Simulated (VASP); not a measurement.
# SnAs (Fm-3m) in VASP: further runs

SnAs is run at these levels: LDA, BLYP+D3(BJ), PBEsol; tasks: relaxation of cell and atoms.

Program: VASP 6.6.1. These are calculated values, not measurements. Logs are shortened: lines on timing, memory, paths and dates and some standing lists are left out, and cuts for length are marked.

**1. The cell of the first run**

It takes space group Fm-3m (No. 225, cubic). Conventional cell: a = 5.681 Å, b = 5.681 Å, c = 5.681 Å, α = 90.00°, β = 90.00°, γ = 90.00°. Within 3.7 Å of Sn (site symmetry m-3m) lie 6 As at 2.84 Å. As (site symmetry m-3m) has 6 Sn at 2.84 Å within 3.7 Å.

**2. Relaxation of cell and atoms, LDA**

INCAR

```
ALGO = Normal
EDIFF = 1E-7
EDIFFG = -0.005
ENCUT = 600
IBRION = 2
ISIF = 3
ISMEAR = 1
LASPH = T
LCHARG = F
LREAL = F
LWAVE = F
NELM = 60
NSW = 80
PREC = Accurate
SIGMA = 0.1
```

KPOINTS

```
k-points
0
Gamma
  7 7 7
```

POSCAR

```
SnAs
1.0
    0.0000000000      2.8405000000      2.8405000000
    2.8405000000      0.0000000000      2.8405000000
    2.8405000000      2.8405000000      0.0000000000
Sn As
1 1
Direct
    0.0000000000      0.0000000000      0.0000000000
    0.5000000000      0.5000000000      0.5000000000
```

Potentials or basis: VASP PAW LDA potentials, release 64 (Sn_d, As).

Launch:

```bash
cat potpaw_LDA.64/Sn_d/POTCAR potpaw_LDA.64/As/POTCAR > POTCAR
mpirun -np 1 vasp_std > vasp.out
```

OUTCAR:

```text
EDIFF = 1E-7
   EDIFFG = -0.005
   ENCUT = 600
   IBRION = 2
   ISIF = 3
   ISMEAR = 1
   LASPH = T
   LREAL = F
   NELM = 60
   NSW = 80
   PREC = Accurate

 ion  position               nearest neighbor table
   1  0.000  0.000  0.000-   2 2.84   2 2.84   2 2.84   2 2.84   2 2.84   2 2.84
   2  0.500  0.500  0.500-   1 2.84   1 2.84   1 2.84   1 2.84   1 2.84   1 2.84

  LATTYP: Found a face centered cubic cell.
 ALAT       =     5.6810000000

  Lattice vectors:

 A1 = (   0.0000000000,   2.8405000000,   2.8405000000)
 A2 = (   2.8405000000,   0.0000000000,   2.8405000000)
 A3 = (   2.8405000000,   2.8405000000,   0.0000000000)

Analysis of symmetry for initial positions (statically):
=====================================================================
 Subroutine PRICEL returns:
 Original cell was already a primitive cell.

 Routine SETGRP: Setting up the symmetry group for a
 face centered cubic supercell.

 Subroutine GETGRP returns: Found 48 space group operations
 (whereof 48 operations were pure point group operations)
 out of a pool of 48 trial point group operations.

The static configuration has the point symmetry O_h .

Analysis of symmetry for dynamics (positions and initial velocities):
=====================================================================
 Subroutine PRICEL returns:
 Original cell was already a primitive cell.

 Routine SETGRP: Setting up the symmetry group for a
 face centered cubic supercell.

 Subroutine GETGRP returns: Found 48 space group operations
 (whereof 48 operations were pure point group operations)
 out of a pool of 48 trial point group operations.

The dynamic configuration has the point symmetry O_h .

 Subroutine INISYM returns: Found 48 space group operations
 (whereof 48 operations are pure point group operations),
 and found     1 'primitive' translations

----------------------------------------------------------------------------------------

                                     Primitive cell

  volume of cell :      45.8368

  direct lattice vectors                    reciprocal lattice vectors
     0.000000000  2.840500000  2.840500000    -0.176025348  0.176025348  0.176025348
     2.840500000  0.000000000  2.840500000     0.176025348 -0.176025348  0.176025348
     2.840500000  2.840500000  0.000000000     0.176025348  0.176025348 -0.176025348

  length of vectors
     4.017073624  4.017073624  4.017073624     0.304884846  0.304884846  0.304884846

  position of ions in fractional coordinates (direct lattice)
     0.000000000  0.000000000  0.000000000
     0.500000000  0.500000000  0.500000000

  ion indices of the primitive-cell ions
   primitive index   ion index
                 1           1
                 2           2

----------------------------------------------------------------------------------------

 KPOINTS: k-points

Automatic generation of k-mesh.
 Grid dimensions read from file:
 generate k-points for:    7    7    7

 Generating k-lattice:

  Cartesian coordinates                     Fractional coordinates (reciprocal lattice)
    -0.025146478  0.025146478  0.025146478     0.142857143  0.000000000  0.000000000
     0.025146478 -0.025146478  0.025146478     0.000000000  0.142857143  0.000000000
     0.025146478  0.025146478 -0.025146478     0.000000000  0.000000000  0.142857143

  Length of vectors
     0.043554978  0.043554978  0.043554978

  Shift w.r.t. Gamma in fractional coordinates (k-lattice)
     0.000000000  0.000000000  0.000000000

 Subroutine IBZKPT returns following result:
 ===========================================

 Found     20 irreducible k-points:

 Following reciprocal coordinates:
            Coordinates               Weight
  0.000000  0.000000  0.000000      1.000000
  0.142857  0.000000  0.000000      8.000000
  0.285714  0.000000  0.000000      8.000000
  0.428571  0.000000  0.000000      8.000000
  0.142857  0.142857  0.000000      6.000000
  0.285714  0.142857  0.000000     24.000000
[... 12 lines left out ...]
 -0.428571  0.428571  0.142857     24.000000
 -0.285714  0.428571  0.142857     24.000000
   k-points           NKPTS =     20   k-points in BZ     NKDIM =     20   number of bands    NBANDS=     13
   number of dos      NEDOS =    301   number of ions     NIONS =      2
   total plane-waves  NPLWV =  32768
   dimension x,y,z NGX =    32 NGY =   32 NGZ =   32
   dimension x,y,z NGXF=    64 NGYF=   64 NGZF=   64
   ions per type =               1   1
   NGX,Y,Z   is equivalent  to a cutoff of  13.24, 13.24, 13.24 a.u.
   NGXF,Y,Z  is equivalent  to a cutoff of  26.49, 26.49, 26.49 a.u.
 SYSTEM =  unknown system
   PREC   = accura    normal or accurate (medium, high low for compatibility)
   ISTART =      0    job   : 0-new  1-cont  2-samecut
   ICHARG =      2    charge: 1-file 2-atom 10-const
   ISPIN  =      1    spin polarized calculation?
   LNONCOLLINEAR =      F non collinear calculations
   LSORBIT =      F    spin-orbit coupling
   LASPH  =      T    aspherical Exc in radial PAW
   ENCUT  =  600.0 eV  44.10 Ry    6.64 a.u.   8.02  8.02  8.02*2*pi/ulx,y,z
   NELM   =     60;   NELMIN=  2; NELMDL= -5     # of ELM steps
   EDIFF  = 0.1E-06   stopping-criterion for ELM
   LREAL  =      F    real-space projection
   EDIFFG = -.5E-02   stopping-criterion for IOM
   NSW    =     80    number of steps for IOM
   IBRION =      2    ionic relax: 0-MD 1-quasi-New 2-CG
   NFREE  =      1    steps in history (QN), initial steepest desc. (CG)
   ISIF   =      3    stress and relaxation
   ISYM   =      2    0-nonsym 1-usesym 2-fastsym
   POTIM  = 0.5000    time-step for ionic-motion
   TEBEG  =    0.0;   TEEND  =   0.0 temperature during run
   PSTRESS=    0.0 pullay stress
   NELECT =      19.0000    total number of electrons
   NUPDOWN=      -1.0000    fix difference up-down
   EMIN   =  10.00;   EMAX   =-10.00  energy-range for DOS
   EFERMI =   0.00;   METHOD = LEGACY
   ISMEAR =     1;   SIGMA  =   0.10  broadening in eV -4-tet -1-fermi 0-gaus
   EFERMI_NEDOS =   21; number of points for ismear=-14 and -15
   IALGO  =     38    algorithm
   IMIX   =      4    mixing-type and parameters
     AMIX     =   0.40;   BMIX     =  1.00
     AMIX_MAG =   1.60;   BMIX_MAG =  1.00
  volume/ion in A,a.u.               =      22.92       154.66
  Fermi-wavevector in a.u.,A,eV,Ry     =   1.220641  2.306677 20.272193  1.489964
  Thomas-Fermi vector in A             =   2.355851
   LORBIT       =      0    0 simple, 1 ext, 2 COOP (PROOUT), +10 PAW based schemes
   GGA     = CA    functional components
   LHFCALC =     F    Hartree Fock is set to
   AEXX    =    0.0000 exact exchange contribution
   IVDW    =     0    specifies the selected vdW correction
   LEPSILON=     F    determine dielectric tensor
   LRPA    =     F    only Hartree local field effects (RPA)
 conjugate gradient relaxation of ions
 non-spin polarized calculation
 Methfessel and Paxton  Order N= 1 SIGMA  =   0.10
  energy-cutoff  :      600.00
  volume of cell :       45.84
 maximum number of plane-waves:      1541
   NGX = 17   NGY = 17   NGZ = 17

--------------------------------------- Ionic step        1  -------------------------------------------

 number of electron      19.0000005 magnetization

 Free energy of the ion-electron system (eV)
  ---------------------------------------------------
  ext. energy  EPLUGINS =         0.00000000
  ---------------------------------------------------
  free energy    TOTEN  =       -10.02102550 eV

  energy without entropy =      -10.01946059  energy(sigma->0) =      -10.02050386

------------------------ aborting loop because EDIFF is reached ----------------------------------------

  FORCE on cell =-STRESS in cart. coord.  units (eV):
  Direction    XX          YY          ZZ          XY          YZ          ZX
  --------------------------------------------------------------------------------------
  -------------------------------------------------------------------------------------
  Total       -0.0691954     -0.0691954     -0.0691954     -0.0000000      0.0000000      0.0000000
  in kB       -2.4186539     -2.4186539     -2.4186539     -0.0000000      0.0000000      0.0000000
  external PRESSURE =      -2.4186539 kB  Pullay stress =       0.0000000 kB

 VOLUME and BASIS-vectors are now :
 -----------------------------------------------------------------------------
  energy-cutoff  :      600.00
  volume of cell :       45.84
      direct lattice vectors                 reciprocal lattice vectors
     0.000000000  2.840500000  2.840500000    -0.176025348  0.176025348  0.176025348
     2.840500000  0.000000000  2.840500000     0.176025348 -0.176025348  0.176025348
     2.840500000  2.840500000  0.000000000     0.176025348  0.176025348 -0.176025348
[... 37 lines left out ...]
 POSITION                                       TOTAL-FORCE (eV/Angst)
 -----------------------------------------------------------------------------------
      0.00000      0.00000      0.00000         0.000000      0.000000      0.000000
      2.83576      2.83576      2.83576        -0.000000     -0.000000     -0.000000
 -----------------------------------------------------------------------------------
    total drift:                                0.000000     -0.000000     -0.000000

  FREE ENERGIE OF THE ION-ELECTRON SYSTEM (eV)
  ---------------------------------------------------
  free  energy   TOTEN  =       -10.0210946493 eV

  energy  without entropy=      -10.0196810353  energy(sigma->0) =      -10.02062344

--------------------------------------- Ionic step        3  -------------------------------------------

 number of electron      19.0000004 magnetization

 Free energy of the ion-electron system (eV)
  ---------------------------------------------------
  ext. energy  EPLUGINS =         0.00000000
  ---------------------------------------------------
  free energy    TOTEN  =       -10.02112816 eV

  energy without entropy =      -10.01965252  energy(sigma->0) =      -10.02063628

 E-fermi :   7.2290     XC(G=0): -10.6530

 val. band max:        7.2230658667   @ k =  -0.4286   0.1429   0.0000
 cond. band min:       7.2574862501   @ k =   0.1429   0.0000   0.0000
 fundamental gap:      0.0344203835
 Fermi energy:         7.2290103273

 k-point     1 :       0.0000    0.0000    0.0000
  band No.  band energies     occupation
      1     -14.2589      2.00000
      2     -14.2589      2.00000
      3     -14.2442      2.00000
      4     -14.2442      2.00000
      5     -14.2442      2.00000
      6      -6.1757      2.00000
      7       4.6110      2.00000
      8       6.0898      2.00000
      9       6.0898      2.00000
     10       6.0898      2.00000
     11      12.7378      0.00000
     12      12.7378      0.00000
     13      12.7378      0.00000

 k-point     2 :       0.1429    0.0000    0.0000
  band No.  band energies     occupation
      1     -14.2614      2.00000
      2     -14.2614      2.00000
      3     -14.2435      2.00000
      4     -14.2402      2.00000
      5     -14.2402      2.00000
      6      -5.9258      2.00000
      7       2.9413      2.00000
      8       6.1224      2.00000
      9       6.1224      2.00000
     10       7.2575      0.53902
     11      11.4923      0.00000
[... 310 lines left out ...]
 POSITION                                       TOTAL-FORCE (eV/Angst)
 -----------------------------------------------------------------------------------
      0.00000      0.00000      0.00000         0.000000      0.000000      0.000000
      2.83756      2.83756      2.83756        -0.000000     -0.000000     -0.000000
 -----------------------------------------------------------------------------------
    total drift:                                0.000000     -0.000000     -0.000000

  FREE ENERGIE OF THE ION-ELECTRON SYSTEM (eV)
  ---------------------------------------------------
  free  energy   TOTEN  =       -10.0211281623 eV

  energy  without entropy=      -10.0196525180  energy(sigma->0) =      -10.02063628

 reached required accuracy - stopping structural energy minimisation
```

It took 36 s on 1 thread of Intel Xeon 8259CL, shared host; peak memory 0.17 GiB.

Results:

* Free energy: -10.0211 eV
* Relaxed volume: 22.85 Å³/atom
* Relaxed cell: a = 4.013 Å, b = 4.013 Å, c = 4.013 Å, α = 60.00°, β = 60.00°, γ = 60.00°
* Space group after relaxing (to 0.1 Å): Fm-3m (No. 225)
* Energy gained by relaxing: 0.1 meV/atom
* Ionic steps: 3
* Pressure after relaxing: 0.0 GPa
* Band gap on the k mesh: zero (an odd number of electrons rules out a gap without spin polarisation)

The path:
```csv
step,energy change (eV),largest force (eV/Å),pressure (GPa),volume (Å³)
1,0.0000,0.0000,-0.24,45.84
2,-0.0001,0.0000,0.12,45.61
3,-0.0001,0.0000,0.00,45.69
```

Final structure:
```
Sn As
1.0
     0.00000    2.83756    2.83756
     2.83756    0.00000    2.83756
     2.83756    2.83756    0.00000
Sn As
1 1
Direct
  0.00000 0.00000 0.00000
  0.50000 0.50000 0.50000
```

Caveat: spin-orbit coupling is left out, which moves the levels of the heavy elements. Zero-point motion and thermal expansion aren't in these numbers.

(Continued in part 2 of 2.)

The gap in the log of VASP goes by the Fermi energy; the results here count the filled bands.